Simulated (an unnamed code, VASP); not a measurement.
# InP in two plane-wave programs, part 2 of 2

Wanted: the spread between two codes on one cell, functional and k mesh. The cell is taken from a series of runs on this material, whose earlier steps may have relaxed, scaled, displaced or heated it; both programs get it as it stands.

VASP 6.6.1 and the unnamed code.

So far: The structure; VASP: zone-centre phonons, PBE.

## (3) the unnamed code: zone-centre phonons, PBE

Level of this step: the unnamed code beside VASP: Kohn-Sham DFT, plane waves, PBE (unnamed code).

The unnamed code runs on its PAW soft_1 files.

The same cell, functional and mesh now go to the unnamed code, which takes its cutoff from its data sets.

input.yaml

```yaml
crystal:
  lattice:
    - [0.0450079782, 3.0242476598, 2.9329433918]
    - [3.0242476598, 0.0450079782, 2.9329433918]
    - [3.0692556379, 3.0692556379, -1.0e-10]
  atoms:
    - { symbol: P, position: [0.7523386452, 0.7523386452, 0.7476613548] }
    - { symbol: In, position: [-0.0023386452, -0.0023386452, 0.0023386452] }
kpoints:
  mp_grid: { grid: [20, 20, 20] }
hamiltonian:
  xc: pbe
  pseudopotentials: { kind: paw, paw: { folder: soft_1 } }
scf:
  occupations: { method: fixed }
output:
  eigenvalues: true
phonons:
  method: dfpt
```

Started as:

```
dft run input.yaml --threads 4 --pin off --max-ram 10240MiB --backend cpu --events-out ev --progress --plain --runs-dir out
```

Numbers of over 12 decimals in the logs are rounded to 6 here.

What it wrote:

```text
zone centre: on kpoints.mp_grid the ground state, and the responses unless they are solved on pairs of k-points, stand on 2112 of the mesh's 8000 k-points, reduced under 2 symmetry operations, with k and −k counted as one. Each operation leaves every solved displacement unchanged or reverses it
Engine: dft, aarch64-unknown-linux-gnu
Pseudopotentials: kind: paw
Pseudopotential: P, paw, valence charge 5, recommended cutoff 420 eV (normal), soft_1/P.paw
Pseudopotential: In, paw, valence charge 13, recommended cutoff 420 eV (normal), soft_1/In.paw
Functional definition: PBE
  parameter kappa = 0.804
  parameter beta = 0.066725
  exchange = pbe_x(kappa = kappa, mu = beta*pi^2/3)
  correlation = pbe_c(beta = beta)
Crystal: 2 atoms, lattice volume = 53.638 Å³
Basis set: ecut = 420 eV, 1025 PW (Γ), exchange–correlation on 60×60×60 points (8 copies of the dense FFT grid, shifted against one another)
Bands: 13, of which v1, the nominal top of the filled ones, is band 9 counted from 1 (8 counted from 0)
Symmetry: 4 space group operations
k-points: 2112 of 8000 (irreducible under 2 space group operations, time reversal used)
Non-local potential: P, projectors of the file, l = 0: 2, l = 1: 2, l = 2: 1
Non-local potential: In, projectors of the file, l = 0: 2, l = 1: 2, l = 2: 2, l = 3: 1
PAW form: soft (Blöchl's): semilocal exchange-correlation on the pseudo side does not see the compensation charge
PAW one-centre angular grid: P, 110 points (default); XC on 64 Gauss nodes
PAW one-centre angular grid: In, 590 points (default); XC on 64 Gauss nodes
Initial density: superposition of atomic densities (chi_scale 0.1, normalization cell, long waves kept (reshape's long-wave potential 0.00 eV rms))
Initial wavefunctions: pseudopotential atomic-orbital guess
Functional: x = pbe(κ = 0.804, μ = 0.219515), c = pbe(β = 0.066725)
SCF iter   1: F=—  HF=-6354.268257 eV  |F-HF|=—  |Δ(HF+E_count)|=         —  Δρ=3.24e-2  dr2=8.26e-1  ethr=3.10e-3  ⟨swp⟩=5.0  Hψ=147953  notcnv=0  defer=4088
preconditioner: auto → none  [insulator: Δε(μ)=0.571 eV  Ē_g=14.248 eV  n_scr=14 (ndim 8)  ℏωp=21.5 eV  f_vac=0.000  ε∞_Penn≈3.3]
SCF iter   2: F=—  HF=-6354.075502 eV  |F-HF|=—  |Δ(HF+E_count)|=   1.93e-1  Δρ=1.52e-2  dr2=9.42e-2  ethr=3.10e-3  ⟨swp⟩=3.3  Hψ=58436  notcnv=0  defer=4122
SCF iter   3: F=—  HF=-6354.065310 eV  |F-HF|=—  |Δ(HF+E_count)|=   1.02e-2  Δρ=6.03e-3  dr2=1.53e-2  ethr=5.23e-4  ⟨swp⟩=2.4  Hψ=41856  notcnv=0  defer=4201
SCF iter   4: F=—  HF=-6354.065208 eV  |F-HF|=—  |Δ(HF+E_count)|=   1.02e-4  Δρ=9.04e-4  dr2=2.86e-4  ethr=8.47e-5  ⟨swp⟩=3.5  Hψ=52180  notcnv=0  defer=4222
SCF iter   5: F=—  HF=-6354.065167 eV  |F-HF|=—  |Δ(HF+E_count)|=   4.06e-5  Δρ=2.31e-4  dr2=1.35e-5  ethr=1.59e-6  ⟨swp⟩=2.0  Hψ=50688  notcnv=0  defer=4224
SCF iter   6: F=—  HF=-6354.065182 eV  |F-HF|=—  |Δ(HF+E_count)|=   1.50e-5  Δρ=2.82e-5  dr2=4.06e-7  ethr=7.49e-8  ⟨swp⟩=2.0  Hψ=35904  notcnv=0  defer=3004
SCF iter   7: F=—  HF=-6354.065182 eV  |F-HF|=—  |Δ(HF+E_count)|=   4.30e-8  Δρ=6.60e-6  dr2=2.82e-8  ethr=2.26e-9  ⟨swp⟩=2.0  Hψ=46393  notcnv=0  defer=82
SCF iter   8: F=—  HF=-6354.065182 eV  |F-HF|=—  |Δ(HF+E_count)|=   1.29e-9  Δρ=1.53e-6  dr2=1.46e-9  ethr=1.57e-10  ⟨swp⟩=2.0  Hψ=46464  notcnv=0  defer=82
SCF iter   9: F=-6354.065182 eV  HF=-6354.065182 eV  |F-HF|=4.55e-12  |Δ(HF+E_count)|=  1.97e-10  Δρ=2.47e-7  dr2=3.46e-11  ethr=1.00e-12  ⟨swp⟩=10.4  Hψ=208422  notcnv=0
SCF 1 converged in 9 iterations: F = -6354.065182 eV  dr2 = 3.46e-11
  greatest PAW one-centre occupation: 0.981 electrons in one spin orbital (limit 2), on the In atom at site 1 (counted from 0), in its partial waves of l = 2
DFPT response loops at Γ: preconditioner auto → none (the input reference at scf.mixing.eps_inf says where Resta's filter doesn't serve); β = 0.50; Broyden in place of MSR1
SCF converged after 9 iterations
Free energy (F): -6354.065182 eV
Harris-Foulkes:  -6354.065182 eV  (|F-HF|=4.55e-12)
Internal energy: -6354.065182 eV  (E = F + TS)
E sigma→0 (E₀):  -6354.065182 eV
Fermi energy:    6.318514 eV
--- Per-component energies (eV) ---
  E_band       = -62.992789
  E_kinetic    = 285.675590
  E_local      = -1368.867118  (includes V_loc(G=0)·N_el)
  E_nonlocal   = 359.499543
  E_hartree    = 547.805538
  E_xc         = -214.635559
  E_vxc        = -148.864917  (∫ρ·V_xc dr)
  E_paw        = -4768.301947  (= ΣΔE_a)
  E_vpaw       = -286.047034  (= ΣTr[D̂ρ^β])
  E_aug_tail   = 0.000141  (compensation charges beyond the density's cutoff)
  E_ewald      = -1195.241370
  E_smearing   = -0.000000  (= −TS)
  E_closure    = 0.000000  (closes the sum)
  Σ components = -6354.065182   (vs F -6354.065182, Δ=0.00e0)
--- Band table (eV; the first three rows and the last of 2112) ---
  k-point 0: bands = [... 5 lower, -4.8498, 6.1283, 6.2839, 6.3185, 6.6058, 10.2148, 10.3202, 10.5032]
  k-point 1: bands = [... 5 lower, -4.8244, 5.6763, 6.2451, 6.2541, 7.0324, 10.2316, 10.3527, 10.5449]
  k-point 2: bands = [... 5 lower, -4.7490, 4.9847, 6.1679, 6.1709, 7.4975, 10.2766, 10.4860, 10.6580]
  k-point 2111: bands = [... 5 lower, -2.6859, 0.8836, 3.8964, 4.1703, 7.9116, 8.4471, 15.2486, 15.3628]
--- Phonons (Γ-DFPT): 4 representative perturbations + reference, on 2112 of 8000 k-points (Σ response iterations 12) ---
  k mesh reduced under 2 symmetry operations, with k and −k counted as one. Each operation leaves every solved displacement unchanged or reverses it
  ASR residual: 2.382e-5 → 0.000e0 eV/Å²; symmetrization residual: 3.003e-6 eV/Å²
  ASR residual per site (eV/Å²): 2.38e-5 1.97e-5
  Γ frequencies (cm⁻¹): 0.00 0.00 0.00 274.39 277.12 283.81
  non-analytic LO–TO correction: not included (Born effective charges unavailable; polar crystals: no LO–TO splitting at Γ)
```

Wall time 2.9 min (4 threads of Arm Neoverse V1, shared host); peak memory 4 GiB.

In the SCF lines HF is the Harris–Foulkes energy and dr2 the Hartree energy of the density residual, in eV; the loop may stop once dr2 is under the threshold and the program's other checks hold. Hψ counts applications of the Hamiltonian.

## (4) Comparison

Known differences besides the potentials themselves: fixed occupations in the unnamed code, narrow Gaussian smearing in VASP; the cutoff is 420 eV in the unnamed code and 500 eV in VASP. Total energies have different zeros and are not compared.

Compared:

| quantity | unnamed code | VASP | difference |
| --- | --- | --- | --- |
| optical mode 1 (cm⁻¹) | 274.4 | 273.3 | +0.41 % |
| optical mode 2 (cm⁻¹) | 277.1 | 276.1 | +0.37 % |
| optical mode 3 (cm⁻¹) | 283.8 | 282.6 | +0.42 % |

Modes are paired by rising frequency, not by their patterns, so a pair may set unlike modes beside each other; they are those without the splitting of longitudinal modes.

## (5) Results

| Item | Value |
| --- | --- |
| r.m.s. difference of the optical zone-centre modes, each program's sorted by frequency (zone-centre phonons, PBE) | 1.1 cm⁻¹ |

**Reading.** The r.m.s. difference of the optical zone-centre modes, each program's sorted by frequency is 1.1 cm⁻¹ (zone-centre phonons, PBE). Such differences can come from data sets, numerical settings and the points named under the comparisons, not from the functional's error against experiment.

[Lines on the potential files, build, host, timing and source positions are cut from VASP's logs without a mark.]

[Logs are printed without paths, hosts, clocks, repeated set-up lines and the standing remarks that a program may print on its own settings, such as how far it seeks lower states.]

[Hosts, paths, dates, database ids (printed as entryN), source tags and the programs' standing remarks are cut or masked in the printed files.]

[VASP runs that did not converge can be left out without a line of their own.]
